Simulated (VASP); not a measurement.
# LuPd (P4mm) in VASP: notebook

Runs on LuPd. Level: LDA. Tasks: single point.

Everything below comes from runs of VASP 6.6.1. Logs are shortened: lines on timing, memory, paths and dates and some standing lists are left out, and cuts for length are marked.

## 1. The cell of the first run

Symmetry: P4mm, No. 99, tetragonal system. Conventional cell: a = 3.415 Å, b = 3.415 Å, c = 3.415 Å, α = 90.00°, β = 90.00°, γ = 90.00°. Within 3.9 Å of Lu (site symmetry 4mm) lie 8 Pd at 2.93 to 2.99 Å and 6 Lu at 3.42 Å. Pd (site symmetry 4mm) has 8 Lu at 2.93 to 2.99 Å and 6 Pd at 3.42 Å within 3.9 Å.

## 2. Single point, LDA

INCAR

```
SYSTEM = LuPd
ALGO = Normal
EDIFF = 1E-7
ENCUT = 520
GGA = CA
ISIF = 2
ISMEAR = 0
LASPH = .True.
LCHARG = .False.
LREAL = .False.
LWAVE = .False.
NBANDS = 24
NELM = 60
PREC = Accurate
SIGMA = 0.1
```

KPOINTS

```
k-points
0
Gamma
  7 7 7
  0 0 0
```

POSCAR

```
LuPd
1.0
    3.4150000000      0.0000000000      0.0000000000
    0.0000000000      3.4150000000      0.0000000000
    0.0000000000      0.0000000000      3.4150000000
Lu Pd
1 1
Direct
    0.0000000000      0.0146412884      0.0000000000
    0.5000000000      0.5000000000      0.5000000000
```

Potentials or basis: VASP PAW PBE potentials, release 64 (Lu, Pd).

The run is started by

```bash
$ cat potpaw_PBE.64/Lu/POTCAR potpaw_PBE.64/Pd/POTCAR > POTCAR
$ mpirun -np 1 vasp_std > vasp.out
```

OUTCAR:

```text
SYSTEM = LuPd
   EDIFF = 1E-7
   ENCUT = 520
   GGA = CA
   ISIF = 2
   ISMEAR = 0
   LASPH = .True.
   LREAL = .False.
   NELM = 60
   PREC = Accurate

 ion  position               nearest neighbor table
   1  0.000  0.015  0.000-   2 2.93   2 2.93   2 2.93   2 2.93   2 2.99   2 2.99   2 2.99   2 2.99

   2  0.500  0.500  0.500-   1 2.93   1 2.93   1 2.93   1 2.93   1 2.99   1 2.99   1 2.99   1 2.99

  LATTYP: Found a simple cubic cell.
 ALAT       =     3.4150000000

  Lattice vectors:

 A1 = (   3.4150000000,   0.0000000000,   0.0000000000)
 A2 = (   0.0000000000,   3.4150000000,   0.0000000000)
 A3 = (   0.0000000000,   0.0000000000,   3.4150000000)

Analysis of symmetry for initial positions (statically):
=====================================================================
 Subroutine PRICEL returns:
 Original cell was already a primitive cell.

 Routine SETGRP: Setting up the symmetry group for a
 simple cubic supercell.

 Subroutine GETGRP returns: Found  8 space group operations
 (whereof  8 operations were pure point group operations)
 out of a pool of 48 trial point group operations.

The static configuration has the point symmetry C_4v.

Analysis of symmetry for dynamics (positions and initial velocities):
=====================================================================
 Subroutine PRICEL returns:
 Original cell was already a primitive cell.

 Routine SETGRP: Setting up the symmetry group for a
 simple cubic supercell.

 Subroutine GETGRP returns: Found  8 space group operations
 (whereof  8 operations were pure point group operations)
 out of a pool of 48 trial point group operations.

The dynamic configuration has the point symmetry C_4v.

 Subroutine INISYM returns: Found  8 space group operations
 (whereof  8 operations are pure point group operations),
 and found     1 'primitive' translations

----------------------------------------------------------------------------------------

                                     Primitive cell

  volume of cell :      39.8265

  direct lattice vectors                    reciprocal lattice vectors
     3.415000000  0.000000000  0.000000000     0.292825769  0.000000000  0.000000000
     0.000000000  3.415000000  0.000000000     0.000000000  0.292825769  0.000000000
     0.000000000  0.000000000  3.415000000     0.000000000  0.000000000  0.292825769

  length of vectors
     3.415000000  3.415000000  3.415000000     0.292825769  0.292825769  0.292825769

  position of ions in fractional coordinates (direct lattice)
     0.000000000  0.014641288  0.000000000
[... 77 lines left out ...]
   NELM   =     60;   NELMIN=  2; NELMDL= -5     # of ELM steps
   EDIFF  = 0.1E-06   stopping-criterion for ELM
   LREAL  =      F    real-space projection
   EDIFFG = 0.1E-05   stopping-criterion for IOM
   NSW    =      0    number of steps for IOM
   IBRION =     -1    ionic relax: 0-MD 1-quasi-New 2-CG
   NFREE  =      0    steps in history (QN), initial steepest desc. (CG)
   ISIF   =      2    stress and relaxation
   ISYM   =      2    0-nonsym 1-usesym 2-fastsym
   POTIM  = 0.5000    time-step for ionic-motion
   TEBEG  =    0.0;   TEEND  =   0.0 temperature during run
   PSTRESS=    0.0 pullay stress
   NELECT =      35.0000    total number of electrons
   NUPDOWN=      -1.0000    fix difference up-down
   EMIN   =  10.00;   EMAX   =-10.00  energy-range for DOS
   EFERMI =   0.00;   METHOD = LEGACY
   ISMEAR =     0;   SIGMA  =   0.10  broadening in eV -4-tet -1-fermi 0-gaus
   EFERMI_NEDOS =   21; number of points for ismear=-14 and -15
   IALGO  =     38    algorithm
   IMIX   =      4    mixing-type and parameters
     AMIX     =   0.40;   BMIX     =  1.00
     AMIX_MAG =   1.60;   BMIX_MAG =  1.00
  volume/ion in A,a.u.               =      19.91       134.38
  Fermi-wavevector in a.u.,A,eV,Ry     =   1.568099  2.963277 33.455834  2.458934
  Thomas-Fermi vector in A             =   2.670181
   LORBIT       =      0    0 simple, 1 ext, 2 COOP (PROOUT), +10 PAW based schemes
   GGA     = CA    functional components
   LHFCALC =     F    Hartree Fock is set to
   AEXX    =    0.0000 exact exchange contribution
   IVDW    =     0    specifies the selected vdW correction
   LEPSILON=     F    determine dielectric tensor
   LRPA    =     F    only Hartree local field effects (RPA)
 non-spin polarized calculation
 Gauss-broadening in eV      SIGMA  =   0.10
  energy-cutoff  :      520.00
  volume of cell :       39.83
 maximum number of plane-waves:      1084
 NGX is ok and might be reduce to    28
   NGX = 13   NGY = 13   NGZ = 13

 number of electron      35.0000008 magnetization

 Free energy of the ion-electron system (eV)
  ---------------------------------------------------
  ext. energy  EPLUGINS =         0.00000000
  ---------------------------------------------------
  free energy    TOTEN  =       -13.48795591 eV

  energy without entropy =      -13.47392362  energy(sigma->0) =      -13.48093977

 E-fermi :   5.3358     XC(G=0): -12.4193

 val. band max:        5.3250332236   @ k =   0.2857   0.4286   0.2857
 cond. band min:       5.3935425472   @ k =   0.4286   0.2857   0.4286
 fundamental gap:      0.0685093236
 Fermi energy:         5.3357824155

 k-point     1 :       0.0000    0.0000    0.0000
  band No.  band energies     occupation
      1     -50.4691      2.00000
      2     -21.2122      2.00000
      3     -21.2116      2.00000
      4     -21.2116      2.00000
      5      -1.5919      2.00000
      6       0.4771      2.00000
[... 637 lines left out ...]
     23      12.7829      0.00000
     24      15.1140      0.00000

 [... further k-points ...]

------------------------ aborting loop because EDIFF is reached ----------------------------------------

  FORCE on cell =-STRESS in cart. coord.  units (eV):
  Direction    XX          YY          ZZ          XY          YZ          ZX
  --------------------------------------------------------------------------------------
  -------------------------------------------------------------------------------------
  Total       -1.2785399     -1.2891719     -1.2785399      0.0000000     -0.0000000     -0.0000000
  in kB      -51.4342885    -51.8620018    -51.4342885      0.0000000     -0.0000000     -0.0000000
  external PRESSURE =     -51.5768596 kB  Pullay stress =       0.0000000 kB

 VOLUME and BASIS-vectors are now :
 -----------------------------------------------------------------------------
  energy-cutoff  :      520.00
  volume of cell :       39.83
      direct lattice vectors                 reciprocal lattice vectors
     3.415000000  0.000000000  0.000000000     0.292825769  0.000000000  0.000000000
     0.000000000  3.415000000  0.000000000     0.000000000  0.292825769  0.000000000
     0.000000000  0.000000000  3.415000000     0.000000000  0.000000000  0.292825769

 POSITION                                       TOTAL-FORCE (eV/Angst)
 -----------------------------------------------------------------------------------
      0.00000      0.05000      0.00000        -0.000000     -0.125998      0.000000
      1.70750      1.70750      1.70750         0.000000      0.125998     -0.000000
 -----------------------------------------------------------------------------------
    total drift:                                0.000000      0.000002     -0.000005

  FREE ENERGIE OF THE ION-ELECTRON SYSTEM (eV)
  ---------------------------------------------------
  free  energy   TOTEN  =       -13.4879559141 eV

  energy  without entropy=      -13.4739236184  energy(sigma->0) =      -13.48093977
```

OSZICAR:

```text
N       E                     dE             d eps       ncg     rms          rms(c)
DAV:   1     0.166724122574E+03    0.16672E+03   -0.14674E+04  2640   0.480E+03
DAV:   2    -0.207370109509E+01   -0.16880E+03   -0.16059E+03  2272   0.513E+02
DAV:   3    -0.137454466926E+02   -0.11672E+02   -0.11486E+02  2304   0.883E+01
DAV:   4    -0.141458240678E+02   -0.40038E+00   -0.39979E+00  2568   0.155E+01
DAV:   5    -0.141564688292E+02   -0.10645E-01   -0.10643E-01  2592   0.229E+00    0.742E+00
DAV:   6    -0.137162542809E+02    0.44021E+00   -0.32278E+00  2168   0.170E+01    0.301E+00
DAV:   7    -0.135261707551E+02    0.19008E+00   -0.45620E-01  3320   0.304E+01    0.174E+00
DAV:   8    -0.134921516419E+02    0.34019E-01   -0.96172E-02  2552   0.245E+00    0.532E-01
DAV:   9    -0.134877947415E+02    0.43569E-02   -0.16379E-02  3160   0.153E+00    0.151E-01
DAV:  10    -0.134881191723E+02   -0.32443E-03   -0.18232E-03  2664   0.481E-01    0.103E-01
DAV:  11    -0.134879593089E+02    0.15986E-03   -0.77937E-04  2960   0.309E-01    0.166E-02
DAV:  12    -0.134879559537E+02    0.33552E-05   -0.27313E-05  2736   0.579E-02    0.493E-03
DAV:  13    -0.134879559341E+02    0.19540E-07   -0.11869E-06  2856   0.989E-03    0.145E-03
DAV:  14    -0.134879559141E+02    0.20042E-07   -0.98070E-08  1776   0.404E-03
   1 F= -.13487956E+02 E0= -.13480940E+02  d E =-.140323E-01
```

It took 39 s on 1 thread of AMD EPYC 7R13 (Zen 3), shared host; peak memory 0.15 GiB.

Results:

```yaml
Free_energy: -13.4880 eV
Pressure: -5.2 GPa
Largest_force: 0.126 eV/Å
Band_gap_on_the_k_mesh: zero (an odd number of electrons rules out a gap without spin polarisation)
```

Forces on the atoms (eV/Å):
```
Lu   0.000 -0.126  0.000
Pd   0.000  0.126  0.000
```

Levels at points of the mesh, in eV from the Fermi level:
```
           k point  band 15  band 16  band 17  band 18  band 19  band 20
(0.00, 0.00, 0.00)    -2.68    -2.67    -2.67     1.81     1.82     5.92
```

Caveat: the cell stands under tension; the PAW data sets were made with another functional, which shifts forces and pressure a little; spin-orbit coupling is left out, which moves the levels of the heavy elements.

## 3. Single point, LDA

INCAR

```
SYSTEM = LuPd
PREC = Accurate
ENCUT = 520
EDIFF = 1E-6
ISMEAR = 0
SIGMA = 0.1
LREAL = .FALSE.
LASPH = .TRUE.
NELM = 100
ALGO = Normal
ISIF = 2
LWAVE = .FALSE.
LCHARG = .FALSE.
GGA = CA
NBANDS = 24
```

KPOINTS

```
Automatic mesh
0
G
  7 7 7
  0 0 0
```

Edit POSCAR of step 2 so:

```diff
@@ -8,3 +8,3 @@
 Direct
-    0.0000000000      0.0146412884      0.0000000000
+    0.0000000000      0.0292825769      0.0000000000
     0.5000000000      0.5000000000      0.5000000000
```

Potentials or basis: VASP PAW PBE potentials, release 64 (Lu, Pd).

The run is started by

```bash
$ cat potpaw_PBE.64/Lu/POTCAR potpaw_PBE.64/Pd/POTCAR > POTCAR
$ mpirun -np 1 vasp_std > vasp.out
```

OUTCAR:

```text
SYSTEM = LuPd
   PREC = Accurate
   ENCUT = 520
   EDIFF = 1E-6
   ISMEAR = 0
   LREAL = .FALSE.
   LASPH = .TRUE.
   NELM = 100
   ISIF = 2
   GGA = CA

 ion  position               nearest neighbor table
   1  0.000  0.029  0.000-   2 2.90   2 2.90   2 2.90   2 2.90   2 3.02   2 3.02   2 3.02   2 3.02

   2  0.500  0.500  0.500-   1 2.90   1 2.90   1 2.90   1 2.90   1 3.02   1 3.02   1 3.02   1 3.02

  LATTYP: Found a simple cubic cell.
 ALAT       =     3.4150000000

  Lattice vectors:

 A1 = (   3.4150000000,   0.0000000000,   0.0000000000)
 A2 = (   0.0000000000,   3.4150000000,   0.0000000000)
 A3 = (   0.0000000000,   0.0000000000,   3.4150000000)

Analysis of symmetry for initial positions (statically):
=====================================================================
 Subroutine PRICEL returns:
 Original cell was already a primitive cell.

 Routine SETGRP: Setting up the symmetry group for a
 simple cubic supercell.

 Subroutine GETGRP returns: Found  8 space group operations
 (whereof  8 operations were pure point group operations)
 out of a pool of 48 trial point group operations.

The static configuration has the point symmetry C_4v.
[... 158 lines left out ...]
  free energy    TOTEN  =       -13.47847541 eV

  energy without entropy =      -13.46464746  energy(sigma->0) =      -13.47156144

 E-fermi :   5.3358     XC(G=0): -12.4175

 val. band max:        5.3286242133   @ k =   0.2857   0.4286   0.2857
 cond. band min:       5.3898156839   @ k =   0.4286   0.2857   0.4286
 fundamental gap:      0.0611914705
 Fermi energy:         5.3357972450

 k-point     1 :       0.0000    0.0000    0.0000
  band No.  band energies     occupation
      1     -50.4652      2.00000
      2     -21.2106      2.00000
      3     -21.2082      2.00000
      4     -21.2082      2.00000
      5      -1.5903      2.00000
      6       0.4764      2.00000
[... 637 lines left out ...]
     23      12.7787      0.00000
     24      15.1160      0.00000

 [... further k-points ...]

------------------------ aborting loop because EDIFF is reached ----------------------------------------

  FORCE on cell =-STRESS in cart. coord.  units (eV):
  Direction    XX          YY          ZZ          XY          YZ          ZX
  --------------------------------------------------------------------------------------
  -------------------------------------------------------------------------------------
  Total       -1.2411992     -1.2839013     -1.2411992     -0.0000000      0.0000000      0.0000000
  in kB      -49.9321119    -51.6499712    -49.9321119     -0.0000000      0.0000000      0.0000000
  external PRESSURE =     -50.5047317 kB  Pullay stress =       0.0000000 kB

 VOLUME and BASIS-vectors are now :
 -----------------------------------------------------------------------------
  energy-cutoff  :      520.00
  volume of cell :       39.83
      direct lattice vectors                 reciprocal lattice vectors
     3.415000000  0.000000000  0.000000000     0.292825769  0.000000000  0.000000000
     0.000000000  3.415000000  0.000000000     0.000000000  0.292825769  0.000000000
     0.000000000  0.000000000  3.415000000     0.000000000  0.000000000  0.292825769

 POSITION                                       TOTAL-FORCE (eV/Angst)
 -----------------------------------------------------------------------------------
      0.00000      0.10000      0.00000         0.000000     -0.254238     -0.000000
      1.70750      1.70750      1.70750        -0.000000      0.254238      0.000000
 -----------------------------------------------------------------------------------
    total drift:                                0.000000      0.000282     -0.000005

  FREE ENERGIE OF THE ION-ELECTRON SYSTEM (eV)
  ---------------------------------------------------
  free  energy   TOTEN  =       -13.4784754106 eV

  energy  without entropy=      -13.4646474594  energy(sigma->0) =      -13.47156144
```

OSZICAR:

```text
N       E                     dE             d eps       ncg     rms          rms(c)
DAV:   1     0.165282037255E+03    0.16528E+03   -0.14466E+04  2608   0.478E+03
DAV:   2    -0.181255494579E+01   -0.16709E+03   -0.15874E+03  2208   0.516E+02
DAV:   3    -0.137134051143E+02   -0.11901E+02   -0.11707E+02  2376   0.896E+01
DAV:   4    -0.141378976365E+02   -0.42449E+00   -0.42393E+00  2640   0.156E+01
DAV:   5    -0.141471886974E+02   -0.92911E-02   -0.92895E-02  2520   0.215E+00    0.743E+00
DAV:   6    -0.137057269915E+02    0.44146E+00   -0.32185E+00  2152   0.170E+01    0.300E+00
DAV:   7    -0.135161979135E+02    0.18953E+00   -0.45237E-01  3296   0.308E+01    0.174E+00
DAV:   8    -0.134827662241E+02    0.33432E-01   -0.97659E-02  2552   0.246E+00    0.539E-01
DAV:   9    -0.134783243167E+02    0.44419E-02   -0.16617E-02  3192   0.156E+00    0.150E-01
DAV:  10    -0.134785976204E+02   -0.27330E-03   -0.16757E-03  2672   0.466E-01    0.934E-02
DAV:  11    -0.134784836756E+02    0.11394E-03   -0.74395E-04  3072   0.321E-01    0.227E-02
DAV:  12    -0.134784753177E+02    0.83579E-05   -0.38466E-05  2704   0.792E-02    0.491E-03
DAV:  13    -0.134784754106E+02   -0.92932E-07   -0.13129E-06  1888   0.902E-03
   1 F= -.13478475E+02 E0= -.13471561E+02  d E =-.138280E-01
```

It took 34 s on 1 thread of AMD EPYC 7R13 (Zen 3), shared host; peak memory 0.15 GiB.

Results:

| Quantity | Value |
| --- | --- |
| Free energy | -13.4785 eV |
| Pressure | -5.1 GPa |
| Largest force | 0.254 eV/Å |
| Band gap on the k mesh | zero (an odd number of electrons rules out a gap without spin polarisation) |

Forces on the atoms (eV/Å):
```
Lu   0.000 -0.254  0.000
Pd   0.000  0.254  0.000
```

Stress tensor (GPa, compression positive):
```
-4.99  0.00  0.00
 0.00 -5.16  0.00
 0.00  0.00 -4.99
```

Levels at points of the mesh, in eV from the Fermi level:
```tsv
k point	band 15	band 16	band 17	band 18	band 19	band 20
(0.00, 0.00, 0.00)	-2.69	-2.67	-2.67	1.76	1.84	5.90
```

Caveat: the cell stands under tension; the PAW data sets were made with another functional, which shifts forces and pressure a little; spin-orbit coupling is left out, which moves the levels of the heavy elements.
